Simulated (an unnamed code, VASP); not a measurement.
# Hf11Ga12N12O22 (amorphous HfO2 against GaN(10-10), 9.0 A) in two plane-wave programs

Aim: how closely do two programs agree when they are given the same cell, functional and k mesh? Of the first pair: The structure shown is the start of the unnamed-code relaxation below; VASP solves that cell, so the two are compared at the walk's first step.

Main program and level: unnamed code; plane waves, with VASP 6.6.1 beside it; PBE.

## Step 1: The structure

The cell holds 114 atoms: 24 Ga, 24 N, 22 Hf and 44 O. Cell: a = 10.460 Å, b = 9.630 Å, c = 14.135 Å, α = 90.0°, β = 90.0°, γ = 90.0°. It derives from GaN (4 planes of wurtzite GaN(10-10)). A slab of 4 planes of wurtzite GaN(10-10) (starting lattice constant a = 3.21 A, c = 5.23 A), 10.46 x 9.63 A in plane. 66 atoms (22 Hf, 44 O) packed at random between the slab and its periodic image at 8.5 g/cm^3 (a layer of 9.0 A) and pushed apart as soft spheres. Langevin MD at fixed cell with the MACE-MP-0b2 small potential (Batatia et al., arXiv:2401.00096), steps of 2 fs: 0.84 ps at 3200 K with the crystal held, 3200 to 1000 K in 2.4 ps with the crystal held, 1000 to 300 K in 1.2 ps with its inner planes held; soft walls kept the melt out of the crystal while it was held. Then all atoms and the cell's height relaxed. The structure's axis is c.

## Step 2: unnamed code: relaxation, PBE

The unnamed code runs on its default PAW (the set named soft_2) files.

The two programs are compared at the cell with which this relaxation starts, whose forces are those of its first step.

The input, input.yaml:

```yaml
crystal:
  lattice:
    - [10.46, 0.0, 0.0]
    - [0.0, 9.63, 0.0]
    - [0.0, 0.0, 14.13539]
  atoms:
    - { symbol: Ga, position: [0.99922, 0.98684, 0.33386] }
    - { symbol: "N", position: [0.0727, 0.97154, 0.05689] }
    - { symbol: Ga, position: [0.25791, 0.981, 0.06945] }
    - { symbol: "N", position: [0.33336, 0.99506, 0.33691] }
    - { symbol: Ga, position: [0.00829, 0.14819, 0.11648] }
    - { symbol: "N", position: [0.06165, 0.15134, 0.25363] }
    - { symbol: Ga, position: [0.25345, 0.14757, 0.26545] }
    - { symbol: "N", position: [0.31955, 0.15396, 0.1292] }
    - { symbol: Ga, position: [0.98583, 0.32009, 0.31294] }
    - { symbol: "N", position: [0.08269, 0.31121, 0.05001] }
    - { symbol: Ga, position: [0.2657, 0.32816, 0.07561] }
    - { symbol: "N", position: [0.30604, 0.31438, 0.33918] }
    - { symbol: Ga, position: [0.00522, 0.48394, 0.11026] }
    - { symbol: "N", position: [0.06504, 0.47822, 0.24236] }
    - { symbol: Ga, position: [0.25125, 0.48744, 0.27475] }
    - { symbol: "N", position: [0.32117, 0.49069, 0.14234] }
    - { symbol: Ga, position: [0.00664, 0.64993, 0.30289] }
    - { symbol: "N", position: [0.07361, 0.66587, 0.06196] }
    - { symbol: Ga, position: [0.25601, 0.65866, 0.08502] }
    - { symbol: "N", position: [0.3276, 0.65199, 0.34475] }
    - { symbol: Ga, position: [0.01569, 0.82368, 0.14058] }
    - { symbol: "N", position: [0.07712, 0.82762, 0.26637] }
    - { symbol: Ga, position: [0.26409, 0.82509, 0.28177] }
    - { symbol: "N", position: [0.32023, 0.82239, 0.14746] }
    - { symbol: Ga, position: [0.51011, 0.99836, 0.30924] }
    - { symbol: "N", position: [0.57699, 0.97737, 0.05539] }
    - { symbol: Ga, position: [0.75837, 0.98546, 0.05645] }
    - { symbol: "N", position: [0.80899, 0.98127, 0.31393] }
    - { symbol: Ga, position: [0.50683, 0.15148, 0.10815] }
    - { symbol: "N", position: [0.56396, 0.16597, 0.24567] }
    - { symbol: Ga, position: [0.75071, 0.14895, 0.25003] }
    - { symbol: "N", position: [0.81818, 0.15517, 0.11797] }
    - { symbol: Ga, position: [0.49833, 0.33143, 0.31765] }
    - { symbol: "N", position: [0.56064, 0.32787, 0.04498] }
    - { symbol: Ga, position: [0.748, 0.32279, 0.05772] }
    - { symbol: "N", position: [0.8009, 0.30704, 0.32391] }
    - { symbol: Ga, position: [0.50711, 0.49856, 0.11501] }
    - { symbol: "N", position: [0.56523, 0.49528, 0.25061] }
    - { symbol: Ga, position: [0.75225, 0.48051, 0.25888] }
    - { symbol: "N", position: [0.81541, 0.48409, 0.12297] }
    - { symbol: Ga, position: [0.51148, 0.65957, 0.32344] }
    - { symbol: "N", position: [0.56956, 0.67316, 0.05372] }
    - { symbol: Ga, position: [0.75182, 0.65631, 0.06633] }
    - { symbol: "N", position: [0.82605, 0.64639, 0.31258] }
    - { symbol: Ga, position: [0.50827, 0.82641, 0.13136] }
    - { symbol: "N", position: [0.57337, 0.82423, 0.2576] }
    - { symbol: Ga, position: [0.76, 0.81211, 0.25164] }
    - { symbol: "N", position: [0.82728, 0.82241, 0.1221] }
    - { symbol: Hf, position: [0.25846, 0.64913, 0.4968] }
    - { symbol: Hf, position: [0.49959, 0.35585, 0.88054] }
    - { symbol: Hf, position: [0.45037, 0.76633, 0.67924] }
    - { symbol: Hf, position: [0.1375, 0.2775, 0.89911] }
    - { symbol: Hf, position: [0.04774, 0.73647, 0.69719] }
    - { symbol: Hf, position: [0.75479, 0.88574, 0.45132] }
    - { symbol: Hf, position: [0.81891, 0.50676, 0.85574] }
    - { symbol: Hf, position: [0.18832, 0.26331, 0.46651] }
    - { symbol: Hf, position: [0.23669, 0.10191, 0.71038] }
    - { symbol: Hf, position: [0.24677, 0.60735, 0.8483] }
    - { symbol: Hf, position: [0.7401, 0.82162, 0.71212] }
    - { symbol: Hf, position: [0.00336, 0.99824, 0.55531] }
    - { symbol: Hf, position: [0.95145, 0.56048, 0.50684] }
    - { symbol: Hf, position: [0.47737, 0.81784, 0.92905] }
    - { symbol: Hf, position: [0.44998, 0.0152, 0.5318] }
    - { symbol: Hf, position: [0.57279, 0.09872, 0.72241] }
    - { symbol: Hf, position: [0.98643, 0.81476, 0.95287] }
    - { symbol: Hf, position: [0.63307, 0.5706, 0.53216] }
    - { symbol: Hf, position: [0.81811, 0.15618, 0.85043] }
    - { symbol: Hf, position: [0.00374, 0.34076, 0.70481] }
    - { symbol: Hf, position: [0.34557, 0.42737, 0.66839] }
    - { symbol: Hf, position: [0.70877, 0.24348, 0.48037] }
    - { symbol: O, position: [0.1995, 0.3181, 0.72391] }
    - { symbol: O, position: [0.63621, 0.49684, 0.87829] }
    - { symbol: O, position: [0.85152, 0.97763, 0.93349] }
    - { symbol: O, position: [0.2407, 0.12207, 0.84767] }
    - { symbol: O, position: [0.90435, 0.86295, 0.64253] }
    - { symbol: O, position: [0.98909, 0.52648, 0.64288] }
    - { symbol: O, position: [0.62539, 0.65736, 0.67017] }
    - { symbol: O, position: [0.60053, 0.90611, 0.60944] }
    - { symbol: O, position: [0.79714, 0.68834, 0.52397] }
    - { symbol: O, position: [0.83828, 0.32779, 0.94286] }
    - { symbol: O, position: [0.59314, 0.72094, 0.43674] }
    - { symbol: O, position: [0.31072, 0.16019, 0.55936] }
    - { symbol: O, position: [0.40268, 0.50035, 0.79602] }
    - { symbol: O, position: [0.82231, 0.07402, 0.51478] }
    - { symbol: O, position: [0.78084, 0.4208, 0.53322] }
    - { symbol: O, position: [0.82407, 0.34737, 0.75838] }
    - { symbol: O, position: [0.76313, 0.04498, 0.73665] }
    - { symbol: O, position: [0.58673, 0.17806, 0.58815] }
    - { symbol: O, position: [0.0164, 0.35942, 0.44397] }
    - { symbol: O, position: [0.05025, 0.1909, 0.61097] }
    - { symbol: O, position: [0.33751, 0.66588, 0.96744] }
    - { symbol: O, position: [0.40524, 0.99349, 0.6889] }
    - { symbol: O, position: [0.06368, 0.46039, 0.84054] }
    - { symbol: O, position: [0.2299, 0.61658, 0.70081] }
    - { symbol: O, position: [0.1309, 0.93834, 0.67357] }
    - { symbol: O, position: [0.5913, 0.03717, 0.42979] }
    - { symbol: O, position: [0.94666, 0.86895, 0.44436] }
    - { symbol: O, position: [0.36966, 0.76702, 0.80839] }
    - { symbol: O, position: [0.23672, 0.44231, 0.53846] }
    - { symbol: O, position: [0.35721, 0.95402, 0.9656] }
    - { symbol: O, position: [0.44824, 0.26618, 0.73604] }
    - { symbol: O, position: [0.10073, 0.07651, 0.43886] }
    - { symbol: O, position: [0.61762, 0.18875, 0.85543] }
    - { symbol: O, position: [0.09844, 0.72502, 0.55889] }
    - { symbol: O, position: [0.4348, 0.58025, 0.58248] }
    - { symbol: O, position: [0.30771, 0.37425, 0.9411] }
    - { symbol: O, position: [0.58699, 0.87386, 0.80144] }
    - { symbol: O, position: [0.56899, 0.38928, 0.43991] }
    - { symbol: O, position: [0.35847, 0.82745, 0.54691] }
    - { symbol: O, position: [0.09654, 0.60407, 0.41205] }
    - { symbol: O, position: [0.85206, 0.66312, 0.95563] }
    - { symbol: O, position: [0.09941, 0.76039, 0.84587] }
    - { symbol: O, position: [0.0025, 0.18116, 0.81397] }
    - { symbol: O, position: [0.86403, 0.68328, 0.7715] }
kpoints:
  mp_grid: { grid: [1, 1, 1] }
hamiltonian:
  xc: pbe
scf:
  occupations: { method: fermi_dirac, width: 0.025 }
output:
  forces: true
relax:
  f_tol: 0.08
  max_steps: 90
  cell: { fix: [a, b, alpha, beta, gamma] }
```

Started as:

```
> dft run input.yaml --threads 4 --pin off --max-ram 15872MiB --backend cpu --events-out ev --progress --plain --runs-dir out
```

Numbers of over 12 decimals in the logs are rounded to 6 here.

What it wrote:

```text
Engine: dft, aarch64-unknown-linux-gnu
Pseudopotentials: kind: paw
Pseudopotential: Ga, paw, valence charge 13, recommended cutoff 420 eV (normal), Ga.paw
Pseudopotential: N, paw, valence charge 5, recommended cutoff 420 eV (normal), N.paw
Pseudopotential: Hf, paw, valence charge 26, recommended cutoff 420 eV (normal), Hf.paw
Pseudopotential: O, paw, valence charge 6, recommended cutoff 420 eV (normal), O.paw
Functional definition: PBE
  parameter kappa = 0.804
  parameter beta = 0.066725
  exchange = pbe_x(kappa = kappa, mu = beta*pi^2/3)
  correlation = pbe_c(beta = beta)
Crystal: 114 atoms, lattice volume = 1423.855 Å³
Basis set: ecut = 420 eV, 27881 PW (Γ), exchange–correlation on 144×144×192 points (8 copies of the dense FFT grid, shifted against one another)
Bands: 761, of which v1, the nominal top of the filled ones, is band 634 counted from 1 (633 counted from 0)
Symmetry: 1 space group operations
Space group: P1 (ITA 1), of the structure as read, at distance tolerance 1.1e-4 Å
k-points: 1
Non-local potential: Ga, projectors of the file, l = 0: 2, l = 1: 2, l = 2: 3, l = 3: 1
Non-local potential: N, projectors of the file, l = 0: 2, l = 1: 2, l = 2: 1
Non-local potential: Hf, projectors of the file, l = 0: 3, l = 1: 2, l = 2: 2, l = 3: 3
Non-local potential: O, projectors of the file, l = 0: 2, l = 1: 2, l = 2: 1
PAW form: soft (Blöchl's): semilocal exchange-correlation on the pseudo side does not see the compensation charge
PAW one-centre angular grid: Ga, 590 points (default); XC on 64 Gauss nodes
PAW one-centre angular grid: N, 110 points (default); XC on 64 Gauss nodes
PAW one-centre angular grid: Hf, 590 points (default); XC on 64 Gauss nodes
PAW one-centre angular grid: O, 110 points (default); XC on 64 Gauss nodes
Initial density: superposition of atomic densities (neutral atoms: chi_scale 0, normalization atom), corrected by the library's trained network
Initial wavefunctions: pseudopotential atomic-orbital guess
Functional: x = pbe(κ = 0.804, μ = 0.219515), c = pbe(β = 0.066725)
SCF iter   1: F=—  HF=-470957.968878 eV  |F-HF|=—  |Δ(HF+E_count)|=         —  Δρ=4.45e-3  dr2=7.50e-1  ethr=1.77e-3  ⟨swp⟩=6.0  Hψ=2345  notcnv=0  defer=94
preconditioner: auto → Resta (q_TF=auto, 2.676 Å⁻¹)  ε∞=5.2  [insulator: Δε(μ)=1.983 eV  Ē_g=16.891 eV  σ=0.025 eV  W_gap=1.00  n_scr=464 (ndim 8)  ℏωp=34.4 eV  f_vac=0.079  D(μ)=0.00/eV (n_scr^D=0)  ε∞_Penn≈5.2]
SCF iter   2: F=—  HF=-470957.863164 eV  |F-HF|=—  |Δ(HF+E_count)|=   1.06e-1  Δρ=2.17e-3  dr2=1.53e-1  ethr=5.92e-5  ⟨swp⟩=2.0  Hψ=1384  notcnv=0  defer=122
SCF iter   3: F=—  HF=-470957.843545 eV  |F-HF|=—  |Δ(HF+E_count)|=   1.96e-2  Δρ=1.04e-3  dr2=2.77e-2  ethr=1.21e-5  ⟨swp⟩=2.0  Hψ=1147  notcnv=0  defer=122
SCF iter   4: F=—  HF=-470957.840164 eV  |F-HF|=—  |Δ(HF+E_count)|=   3.38e-3  Δρ=3.85e-4  dr2=2.45e-3  ethr=2.19e-6  ⟨swp⟩=2.0  Hψ=1177  notcnv=0  defer=122
SCF iter   5: F=—  HF=-470957.840640 eV  |F-HF|=—  |Δ(HF+E_count)|=   4.76e-4  Δρ=2.21e-4  dr2=7.39e-4  ethr=1.93e-7  ⟨swp⟩=2.0  Hψ=1273  notcnv=0  defer=122
SCF iter   6: F=—  HF=-470957.840515 eV  |F-HF|=—  |Δ(HF+E_count)|=   1.25e-4  Δρ=6.07e-5  dr2=6.36e-5  ethr=5.83e-8  ⟨swp⟩=2.0  Hψ=1273  notcnv=0  defer=122
SCF iter   7: F=—  HF=-470957.843038 eV  |F-HF|=—  |Δ(HF+E_count)|=   2.52e-3  Δρ=3.18e-5  dr2=1.61e-5  ethr=5.01e-9  ⟨swp⟩=2.0  Hψ=1394  notcnv=0  defer=122
SCF iter   8: F=—  HF=-470957.843044 eV  |F-HF|=—  |Δ(HF+E_count)|=   6.50e-6  Δρ=1.63e-5  dr2=4.45e-6  ethr=1.27e-9  ⟨swp⟩=2.0  Hψ=1267  notcnv=0  defer=122
SCF iter   9: F=—  HF=-470957.843046 eV  |F-HF|=—  |Δ(HF+E_count)|=   1.88e-6  Δρ=5.90e-6  dr2=6.72e-7  ethr=3.51e-10  ⟨swp⟩=2.0  Hψ=1258  notcnv=0  defer=122
SCF iter  10: F=—  HF=-470957.843046 eV  |F-HF|=—  |Δ(HF+E_count)|=   3.54e-7  Δρ=3.42e-6  dr2=1.93e-7  ethr=5.30e-11  ⟨swp⟩=2.0  Hψ=1267  notcnv=0  defer=122
SCF iter  11: F=-470957.843046 eV  HF=-470957.843046 eV  |F-HF|=5.41e-9  |Δ(HF+E_count)|=   8.64e-8  Δρ=1.62e-6  dr2=4.66e-8  ethr=7.89e-12  ⟨swp⟩=4.0  Hψ=2241  notcnv=0
SCF 1 converged in 11 iterations: F = -470957.843046 eV  dr2 = 4.66e-8
  greatest PAW one-centre occupation: 0.999 electrons in one spin orbital (limit 2), on the Hf atom at site 66 (counted from 0), in its partial waves of l = 0
relax step   1: F+E_penalty+E_count = -470957.84304643 eV  Δ(F+E_penalty+E_count) = +0.000e0 eV  max|allowed force component| = 9.653e-1 eV/Å  Δτ_max = 0.0000 Å  P = +0.039 GPa  Ω = 1423.855 Å³  fix = [a, b, alpha, beta, gamma]  reactions: a +0.821, b -2.412 GPa; alpha -0.251, beta -1.769, gamma +0.140 GPa/rad  (11 SCF iters, dr2 threshold 1.00e-7 eV, accepted)
Crystal: 114 atoms, lattice volume = 1428.635 Å³
Basis set: ecut = 420 eV, 27949 PW (Γ), exchange–correlation on 144×144×192 points (8 copies of the dense FFT grid, shifted against one another)
Initial density: handed on by an earlier stage of this run
[...]
- { symbol: N, position: [0.323484, 0.156849, 0.115382] }
    - { symbol: Ga, position: [0.997294, 0.324493, 0.289788] }
    - { symbol: N, position: [0.077187, 0.323890, 0.061558] }
    - { symbol: Ga, position: [0.263895, 0.334057, 0.072167] }
    - { symbol: N, position: [0.315737, 0.317459, 0.329020] }
    - { symbol: Ga, position: [0.0062801, 0.499347, 0.113156] }
    - { symbol: N, position: [0.073228, 0.491573, 0.242240] }
    - { symbol: Ga, position: [0.259981, 0.491882, 0.265995] }
    - { symbol: N, position: [0.324498, 0.495537, 0.136476] }
    - { symbol: Ga, position: [0.00491611, 0.649250, 0.311154] }
    - { symbol: N, position: [0.071061, 0.673831, 0.062190] }
    - { symbol: Ga, position: [0.255252, 0.663661, 0.077480] }
    - { symbol: N, position: [0.317595, 0.654935, 0.342282] }
    - { symbol: Ga, position: [0.020719, 0.827973, 0.146104] }
    - { symbol: N, position: [0.076326, 0.826414, 0.272732] }
    - { symbol: Ga, position: [0.263762, 0.829505, 0.271835] }
    - { symbol: N, position: [0.321648, 0.828261, 0.137723] }
    - { symbol: Ga, position: [0.501938, 1.001555, 0.310713] }
    - { symbol: N, position: [0.575212, 0.984109, 0.055795] }
    - { symbol: Ga, position: [0.756336, 0.992662, 0.055734] }
    - { symbol: N, position: [0.815778, 0.990057, 0.314133] }
    - { symbol: Ga, position: [0.511795, 0.156311, 0.110784] }
    - { symbol: N, position: [0.567599, 0.167626, 0.249247] }
    - { symbol: Ga, position: [0.753532, 0.154180, 0.246301] }
    - { symbol: N, position: [0.821476, 0.159916, 0.115633] }
    - { symbol: Ga, position: [0.512897, 0.331237, 0.323592] }
    - { symbol: N, position: [0.566115, 0.327640, 0.041886] }
    - { symbol: Ga, position: [0.758655, 0.327446, 0.052975] }
    - { symbol: N, position: [0.814428, 0.319458, 0.310326] }
    - { symbol: Ga, position: [0.510911, 0.498523, 0.115500] }
    - { symbol: N, position: [0.565556, 0.495887, 0.251125] }
    - { symbol: Ga, position: [0.753536, 0.495491, 0.256171] }
    - { symbol: N, position: [0.816730, 0.490204, 0.121830] }
    - { symbol: Ga, position: [0.503484, 0.662291, 0.316410] }
    - { symbol: N, position: [0.569916, 0.673683, 0.055420] }
    - { symbol: Ga, position: [0.753798, 0.660618, 0.064679] }
    - { symbol: N, position: [0.823906, 0.658979, 0.314067] }
    - { symbol: Ga, position: [0.509748, 0.832915, 0.132376] }
    - { symbol: N, position: [0.574933, 0.829869, 0.258846] }
    - { symbol: Ga, position: [0.763569, 0.819736, 0.247474] }
    - { symbol: N, position: [0.830985, 0.828999, 0.118409] }
    - { symbol: Hf, position: [0.255020, 0.639319, 0.492610] }
    - { symbol: Hf, position: [0.498169, 0.328712, 0.890095] }
    - { symbol: Hf, position: [0.434366, 0.737678, 0.675775] }
    - { symbol: Hf, position: [0.089291, 0.304360, 0.916247] }
    - { symbol: Hf, position: [0.070437, 0.752928, 0.709340] }
    - { symbol: Hf, position: [0.743118, 0.913272, 0.445906] }
    - { symbol: Hf, position: [0.802497, 0.513384, 0.846733] }
    - { symbol: Hf, position: [0.194760, 0.258340, 0.444399] }
    - { symbol: Hf, position: [0.229609, 0.079431, 0.781310] }
    - { symbol: Hf, position: [0.283526, 0.557265, 0.838032] }
    - { symbol: Hf, position: [0.739984, 0.813484, 0.695366] }
    - { symbol: Hf, position: [0.00337401, 1.014092, 0.564109] }
    - { symbol: Hf, position: [0.943052, 0.667555, 0.525547] }
    - { symbol: Hf, position: [0.484890, 0.795479, 0.930508] }
    - { symbol: Hf, position: [0.437377, 0.00808969, 0.549787] }
    - { symbol: Hf, position: [0.550290, 0.055806, 0.754601] }
    - { symbol: Hf, position: [0.982251, 0.822955, 0.955970] }
    - { symbol: Hf, position: [0.627501, 0.563735, 0.529332] }
    - { symbol: Hf, position: [0.828417, 0.150244, 0.832264] }
    - { symbol: Hf, position: [0.019075, 0.359496, 0.693104] }
    - { symbol: Hf, position: [0.367667, 0.341446, 0.634574] }
    - { symbol: Hf, position: [0.816419, 0.297878, 0.459826] }
    - { symbol: O, position: [0.213203, 0.264430, 0.705443] }
    - { symbol: O, position: [0.624026, 0.487871, 0.873577] }
    - { symbol: O, position: [0.853339, 0.993873, 0.931657] }
    - { symbol: O, position: [0.176641, 0.124131, 0.913119] }
    - { symbol: O, position: [0.918218, 0.844029, 0.636555] }
    - { symbol: O, position: [1.007421, 0.559867, 0.644825] }
    - { symbol: O, position: [0.613152, 0.648008, 0.669533] }
    - { symbol: O, position: [0.574844, 0.913417, 0.632894] }
    - { symbol: O, position: [0.751127, 0.743897, 0.543635] }
    - { symbol: O, position: [0.864288, 0.332730, 0.933361] }
    - { symbol: O, position: [0.579238, 0.688485, 0.431662] }
    - { symbol: O, position: [0.312038, 0.167622, 0.537326] }
    - { symbol: O, position: [0.405673, 0.425363, 0.769083] }
    - { symbol: O, position: [0.808131, 0.089166, 0.506269] }
    - { symbol: O, position: [0.817254, 0.483455, 0.523602] }
    - { symbol: O, position: [0.839786, 0.364836, 0.748459] }
    - { symbol: O, position: [0.763196, 0.031268, 0.729138] }
    - { symbol: O, position: [0.505775, 0.189691, 0.639170] }
    - { symbol: O, position: [0.011282, 0.322544, 0.423286] }
    - { symbol: O, position: [-0.013740, 0.222544, 0.592708] }
    - { symbol: O, position: [0.331059, 0.648883, 0.959516] }
    - { symbol: O, position: [0.371701, 0.953169, 0.712572] }
    - { symbol: O, position: [0.094532, 0.472129, 0.825583] }
    - { symbol: O, position: [0.246529, 0.655526, 0.708200] }
[...]
- { symbol: O, position: [0.603413, 0.876877, 0.824421] }
    - { symbol: O, position: [0.615742, 0.366342, 0.445623] }
    - { symbol: O, position: [0.364782, 0.812161, 0.541204] }
    - { symbol: O, position: [0.074549, 0.603122, 0.429476] }
    - { symbol: O, position: [0.847714, 0.663173, 0.950123] }
    - { symbol: O, position: [0.092434, 0.802665, 0.847803] }
    - { symbol: O, position: [0.013066, 0.194784, 0.798326] }
    - { symbol: O, position: [0.852116, 0.684925, 0.769986] }
```

The job ended after 38 min (4 threads of Arm Neoverse V1, shared host; peak memory 2.9 GiB).

In the SCF lines HF is the Harris–Foulkes energy and dr2 the Hartree energy of the density residual, in eV; the loop may stop once dr2 is under the threshold and the program's other checks hold. Hψ counts applications of the Hamiltonian.

[end of part 1 of 2]

[Lines on the potential files, build, host, timing and source positions are cut from VASP's logs without a mark.]

[Logs are printed without paths, hosts, clocks, repeated set-up lines and the standing remarks that a program may print on its own settings, such as how far it seeks lower states.]

[Hosts, paths, dates, database ids (printed as entryN), source tags and the programs' standing remarks are cut or masked in the printed files.]

[VASP runs that did not converge can be left out without a line of their own.]
